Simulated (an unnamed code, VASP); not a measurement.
# MoS2 in two plane-wave programs, part 2 of 3

One calculation is typed for both programs; each brings its own data sets and cutoff. How far apart do they land? The cell is taken from a series of VASP runs on this material, whose earlier steps may have relaxed, scaled or displaced it; both programs get it as it stands.

VASP 6.6.1 and the unnamed code.

So far: Starting point; the unnamed code: zone-centre phonons, PBEsol.

**3. VASP: zone-centre phonons, PBEsol**

Level of this step: PBEsol, no spin polarisation; plane waves and PAW (Mo_sv, S) (VASP).

The same cell, functional and mesh now go to VASP, with its own data sets and cutoff.

Lines of VASP's logs that name or quote its potential files are left out.

INCAR

```
SYSTEM = MoS2
PREC = Accurate
ENCUT = 400
EDIFF = 1E-08
NELM = 100
ISMEAR = 0
SIGMA = 0.02
LREAL = .FALSE.
ALGO = Normal
GGA = PS
NBANDS = 19
LASPH = .TRUE.
LORBIT = 11
LWAVE = .FALSE.
LCHARG = .FALSE.
KPAR = 4
IBRION = 8
LEPSILON = .TRUE.
```

POSCAR

```
MoS2
1.0
    3.1841259980      0.0000000000      0.0000000000
   -1.5920629990      2.7575340030      0.0000000000
    0.0000000000      0.0000000000     17.3346000000
Mo S
1 2
Direct
    0.0000000000      0.0000000000      0.0000000000
    0.3333333330      0.6666666670      0.0890605251
    0.3333333330      0.6666666670      0.9109394749
```

KPOINTS

```
Automatic mesh
0
Gamma
14 14 4
0 0 0
```

PAW data sets: Mo_sv and S (PBE family, release 64).

Started as:

```console
$ mpirun -np 4 vasp_std
```

The program printed:

```text
[banner, memory and clock lines left out]
running    4 mpi-ranks, on    1 nodes
 distrk:  each k-point on    1 cores,    4 groups
 distr:  one band on    1 cores,    1 groups

 POSCAR found type information on POSCAR MoS
 POSCAR found :  2 types and       3 ions
|                                                                             |
|               ----> ADVICE to this user running VASP <----                  |
|                                                                             |
|     You enforced a specific xc type in the INCAR file but a different       |
|     [... a line on the potential file left out ...]
|     I HOPE YOU KNOW WHAT YOU ARE DOING!                                     |
|                                                                             |

 LDA part: xc-table for (Slater+PW92), standard interpolation
 POSCAR, INCAR and KPOINTS ok, starting setup
 FFT: planning ... GRIDC
 FFT: planning ... GRID_SOFT
 FFT: planning ... GRID
 WAVECAR not read
 entering main loop
       N       E                     dE             d eps       ncg     rms          rms(c)
DAV:   1     0.128368465690E+03    0.12837E+03   -0.11224E+04  3688   0.935E+02
DAV:   2    -0.160776779382E+02   -0.14445E+03   -0.14162E+03  3650   0.234E+02
DAV:   3    -0.247886623994E+02   -0.87110E+01   -0.86460E+01  3621   0.502E+01
DAV:   4    -0.249208981403E+02   -0.13224E+00   -0.13185E+00  3451   0.651E+00
DAV:   5    -0.249240603692E+02   -0.31622E-02   -0.31617E-02  3700   0.976E-01    0.250E+01
DAV:   6    -0.237948185350E+02    0.11292E+01   -0.10880E+01  2992   0.204E+01    0.875E+00
DAV:   7    -0.236004929406E+02    0.19433E+00   -0.50297E+00  2945   0.129E+01    0.593E+00
DAV:   8    -0.234093351936E+02    0.19116E+00   -0.95717E-01  3086   0.604E+00    0.158E+00
DAV:   9    -0.234099383356E+02   -0.60314E-03   -0.41717E-02  3533   0.121E+00    0.811E-01
DAV:  10    -0.234063310334E+02    0.36073E-02   -0.20058E-02  3101   0.921E-01    0.138E-01
DAV:  11    -0.234060662145E+02    0.26482E-03   -0.80168E-04  3143   0.197E-01    0.531E-02
DAV:  12    -0.234059649664E+02    0.10125E-03   -0.25755E-04  3472   0.885E-02    0.272E-02
DAV:  13    -0.234058729314E+02    0.92035E-04   -0.24152E-04  3568   0.650E-02    0.585E-02
DAV:  14    -0.234059816021E+02   -0.10867E-03   -0.89525E-05  3504   0.499E-02    0.157E-02
[...]
DAV:  18    -0.234061306230E+02   -0.52025E-04   -0.25903E-06  3299   0.632E-03    0.435E-03
DAV:  19    -0.234061451719E+02   -0.14549E-04   -0.90359E-07  3444   0.468E-03    0.142E-03
DAV:  20    -0.234061553567E+02   -0.10185E-04   -0.63697E-07  3316   0.220E-03    0.828E-04
DAV:  21    -0.234061576195E+02   -0.22628E-05   -0.12911E-07  3102   0.923E-04    0.578E-04
DAV:  22    -0.234061579593E+02   -0.33973E-06   -0.11679E-08  2826   0.432E-04    0.169E-04
DAV:  23    -0.234061580206E+02   -0.61340E-07   -0.13776E-09  2346   0.162E-04    0.346E-05
DAV:  24    -0.234061580322E+02   -0.11624E-07   -0.17151E-10  1991   0.606E-05    0.294E-05
DAV:  25    -0.234061580336E+02   -0.13506E-08   -0.26614E-11  1857   0.269E-05
   1 F= -.23406158E+02 E0= -.23406158E+02  d E =-.615444E-16
 Linear response reoptimize wavefunctions to high precision
DAV:   1    -0.234061580338E+02   -0.19509E-09    0.19629E-12  1881   0.147E-05
DAV:   2    -0.234061580338E+02    0.10004E-10    0.13968E-11  1863   0.654E-06
 Linear response G [H, r] |phi>, progress :
  Direction:   1
       N       E                     dE             d eps       ncg     rms
RMM:   1    -0.126378674606E+03   -0.12638E+03    0.19333E+02  5121   0.183E+02
RMM:   2    -0.117216201158E+03    0.91625E+01   -0.60550E+01  4474   0.433E+01
RMM:   3    -0.117870935410E+03   -0.65473E+00   -0.31464E+00  5088   0.102E+01
RMM:   4    -0.117890897197E+03   -0.19962E-01   -0.27156E-01  5374   0.235E+00
RMM:   5    -0.117891016663E+03   -0.11947E-03   -0.26941E-02  5683   0.712E-01
RMM:   6    -0.117891045903E+03   -0.29240E-04   -0.37991E-03  5776   0.240E-01
RMM:   7    -0.117891018860E+03    0.27043E-04   -0.26158E-04  5814   0.520E-02
RMM:   8    -0.117891018529E+03    0.33101E-06   -0.25769E-05  5857   0.172E-02
RMM:   9    -0.117891018957E+03   -0.42843E-06   -0.50443E-05  5672   0.582E-03
RMM:  10    -0.117891018869E+03    0.88184E-07   -0.77657E-06  5610   0.275E-03
RMM:  11    -0.117891018934E+03   -0.64644E-07   -0.39265E-05  5075   0.190E-03
RMM:  12    -0.117891018893E+03    0.41307E-07    0.71607E-06  4861   0.166E-03
RMM:  13    -0.117891018908E+03   -0.15414E-07   -0.12360E-05  4352   0.158E-03
RMM:  14    -0.117891018884E+03    0.23537E-07    0.44056E-06  3975   0.156E-03
[...]
RMM:   2    -0.107327845846E+01   -0.45557E-01   -0.34114E-02  5654   0.899E-01    0.315E+00
RMM:   3    -0.299439666017E+00    0.77384E+00   -0.19533E+00  5467   0.411E+00    0.139E+00
RMM:   4    -0.207240448044E+00    0.92199E-01   -0.99153E-02  5189   0.136E+00    0.467E-01
RMM:   5    -0.187444922065E+00    0.19796E-01   -0.46481E-02  5280   0.808E-01    0.204E-01
RMM:   6    -0.184512151388E+00    0.29328E-02   -0.38877E-03  5702   0.226E-01    0.151E-01
RMM:   7    -0.183230701054E+00    0.12815E-02   -0.29294E-03  5320   0.212E-01    0.562E-02
RMM:   8    -0.183178912071E+00    0.51789E-04   -0.67968E-04  5900   0.678E-02    0.538E-02
[...]
RMM:  14    -0.567161447250E+00    0.12762E-06   -0.86644E-08 24208   0.119E-04    0.401E-06
RMM:  15    -0.567161526695E+00   -0.79445E-07   -0.38311E-08 26031   0.877E-05    0.201E-06
RMM:  16    -0.567161559029E+00   -0.32334E-07   -0.21680E-08 26488   0.694E-05    0.163E-06
RMM:  17    -0.567161579132E+00   -0.20103E-07   -0.24740E-08 25425   0.601E-05    0.117E-06
RMM:  18    -0.567161618231E+00   -0.39099E-07   -0.87639E-09 25467   0.559E-05    0.186E-07
RMM:  19    -0.567161613850E+00    0.43803E-08   -0.11437E-08 21213   0.516E-05    0.404E-07
 first order change of Fermi-energy  -0.22215E-03
 force on displaced ion       1 direction 1 : -20.331  -0.000   0.000
 Born effective charge ion    1 direction 1 :  -1.047   0.000   0.000
 Linear response progress:
  Degree of freedom:   2/  4
       N       E                     dE             d eps       ncg     rms          rms(c)
RMM:   1    -0.947813062513E+00   -0.94781E+00    0.41589E+00  3823   0.204E+01
RMM:   2    -0.748693623917E+00    0.19912E+00   -0.28660E-01  5045   0.329E+00    0.200E-01
RMM:   3    -0.747052158455E+00    0.16415E-02   -0.71542E-03  5738   0.523E-01    0.122E-01
RMM:   4    -0.745646502377E+00    0.14057E-02   -0.71525E-04  6624   0.169E-01    0.623E-02
RMM:   5    -0.745215449085E+00    0.43105E-03   -0.86215E-05  7336   0.527E-02    0.114E-02
RMM:   6    -0.745314395728E+00   -0.98947E-04   -0.11123E-05  6016   0.170E-02    0.473E-03
RMM:   7    -0.745347488275E+00   -0.33093E-04    0.14507E-06  6462   0.674E-03    0.172E-03
RMM:   8    -0.745358604004E+00   -0.11116E-04    0.13301E-06  6914   0.268E-03    0.832E-04
RMM:   9    -0.745360010891E+00   -0.14069E-05    0.50824E-08  7014   0.993E-04    0.230E-04
RMM:  10    -0.745360838267E+00   -0.82738E-06    0.27008E-07  6303   0.611E-04    0.128E-04
RMM:  11    -0.745360483327E+00    0.35494E-06    0.13306E-07  6281   0.384E-04    0.148E-04
RMM:  12    -0.745359832305E+00    0.65102E-06   -0.60770E-08  6277   0.258E-04    0.823E-05
RMM:  13    -0.745360019050E+00   -0.18674E-06    0.42383E-08  6146   0.227E-04    0.246E-05
RMM:  14    -0.745360286206E+00   -0.26716E-06    0.54460E-08  6587   0.173E-04    0.173E-05
RMM:  15    -0.745360333525E+00   -0.47318E-07    0.47455E-08  6612   0.109E-04    0.132E-05
RMM:  16    -0.745360388480E+00   -0.54956E-07    0.54132E-08  6773   0.103E-04    0.393E-06
RMM:  17    -0.745360365976E+00    0.22504E-07    0.38496E-08  7005   0.650E-05    0.305E-06
RMM:  18    -0.745360350957E+00    0.15019E-07    0.20236E-08  6415   0.594E-05    0.159E-06
RMM:  19    -0.745360357523E+00   -0.65667E-08    0.18258E-08  6382   0.535E-05    0.448E-07
 first order change of Fermi-energy  -0.16415E+01
 force on displaced ion       1 direction 3 :   0.000  -0.000 -30.636
 Born effective charge ion    1 direction 3 :   0.000   0.000  -0.112
 Linear response progress:
  Degree of freedom:   3/  4
       N       E                     dE             d eps       ncg     rms          rms(c)
RMM:   1    -0.106393903671E+00   -0.10639E+00   -0.12698E-01 37228   0.178E+00
RMM:   2    -0.919336749823E-01    0.14460E-01   -0.11621E-02 25393   0.551E-01    0.125E-01
RMM:   3    -0.922862572065E-01   -0.35258E-03   -0.46536E-04 25804   0.122E-01    0.707E-02
RMM:   4    -0.925390527334E-01   -0.25280E-03   -0.65304E-05 26327   0.485E-02    0.147E-02
RMM:   5    -0.925229055806E-01    0.16147E-04   -0.35849E-06 27832   0.104E-02    0.593E-03
RMM:   6    -0.925005840185E-01    0.22322E-04   -0.53903E-07 27341   0.402E-03    0.190E-03
RMM:   7    -0.925105983927E-01   -0.10014E-04    0.16201E-08 26167   0.139E-03    0.510E-04
RMM:   8    -0.925098869779E-01    0.71141E-06    0.48800E-08 28242   0.357E-04    0.145E-04
RMM:   9    -0.925089041067E-01    0.98287E-06   -0.38626E-09 27358   0.153E-04    0.264E-05
RMM:  10    -0.925089886647E-01   -0.84558E-07   -0.52473E-08 28236   0.714E-05    0.981E-06
RMM:  11    -0.925090244933E-01   -0.35829E-07   -0.95592E-10 28462   0.526E-05    0.551E-06
RMM:  12    -0.925090820095E-01   -0.57516E-07    0.13243E-08 27443   0.510E-05    0.161E-06
RMM:  13    -0.925090711360E-01    0.10873E-07    0.10069E-08 27161   0.453E-05    0.692E-07
RMM:  14    -0.925090673082E-01    0.38279E-08    0.27666E-09 23431   0.445E-05    0.313E-07
 first order change of Fermi-energy   0.27223E-02
 force on displaced ion       2 direction 1 :  -9.773   0.000   0.000
 Born effective charge ion    2 direction 1 :   0.524   0.000   0.000
 Linear response progress:
  Degree of freedom:   4/  4
       N       E                     dE             d eps       ncg     rms          rms(c)
RMM:   1    -0.168744224425E+00   -0.16874E+00   -0.11872E-01  8325   0.187E+00
RMM:   2    -0.151644903294E+00    0.17099E-01   -0.14463E-02  5661   0.597E-01    0.350E-01
RMM:   3    -0.151722561299E+00   -0.77658E-04   -0.11179E-03  5300   0.179E-01    0.254E-01
RMM:   4    -0.151880505094E+00   -0.15794E-03   -0.36288E-04  5272   0.109E-01    0.546E-02
RMM:   5    -0.151864684819E+00    0.15820E-04   -0.15387E-04  5224   0.745E-02    0.281E-02
RMM:   6    -0.151880908278E+00   -0.16223E-04   -0.95305E-06  5572   0.200E-02    0.672E-03
RMM:   7    -0.151884452596E+00   -0.35443E-05   -0.61719E-07  6110   0.519E-03    0.286E-03
RMM:   8    -0.151887624162E+00   -0.31716E-05   -0.14189E-07  5836   0.142E-03    0.973E-04
RMM:   9    -0.151891055389E+00   -0.34312E-05   -0.11192E-07  5499   0.935E-04    0.358E-04
RMM:  10    -0.151893668099E+00   -0.26127E-05   -0.10618E-07  6015   0.495E-04    0.311E-04
RMM:  11    -0.151896233724E+00   -0.25656E-05   -0.11251E-07  5844   0.531E-04    0.168E-04
RMM:  12    -0.151897458116E+00   -0.12244E-05   -0.20303E-07  5988   0.302E-04    0.539E-05
RMM:  13    -0.151897954071E+00   -0.49595E-06   -0.15356E-07  6268   0.204E-04    0.261E-05
RMM:  14    -0.151897935014E+00    0.19056E-07   -0.88933E-08  6553   0.183E-04    0.387E-05
RMM:  15    -0.151897833844E+00    0.10117E-06   -0.18172E-07  6483   0.171E-04    0.978E-06
RMM:  16    -0.151897887136E+00   -0.53293E-07   -0.18241E-07  6263   0.855E-05    0.564E-06
RMM:  17    -0.151897888533E+00   -0.13972E-08   -0.10024E-07  6315   0.691E-05    0.466E-06
RMM:  18    -0.151897883405E+00    0.51287E-08   -0.77908E-08  5919   0.621E-05    0.129E-06
 first order change of Fermi-energy  -0.48329E-01
 force on displaced ion       2 direction 3 :   0.000   0.000 -17.298
 Born effective charge ion    2 direction 3 :   0.000   0.000   0.056
 Born effective charges drift removed
 Linear response finished
```

Hardware: 4 MPI ranks of AMD EPYC 7R43 (Zen 3), shared host.

(Continued in part 3 of 3.)

[Lines on the potential files, build, host, timing and source positions are cut from VASP's logs without a mark.]

[Logs are printed without paths, hosts, clocks, repeated set-up lines and the standing remarks that a program may print on its own settings, such as how far it seeks lower states.]

[Hosts, paths, dates, database ids (printed as entryN), source tags and the programs' standing remarks are cut or masked in the printed files.]
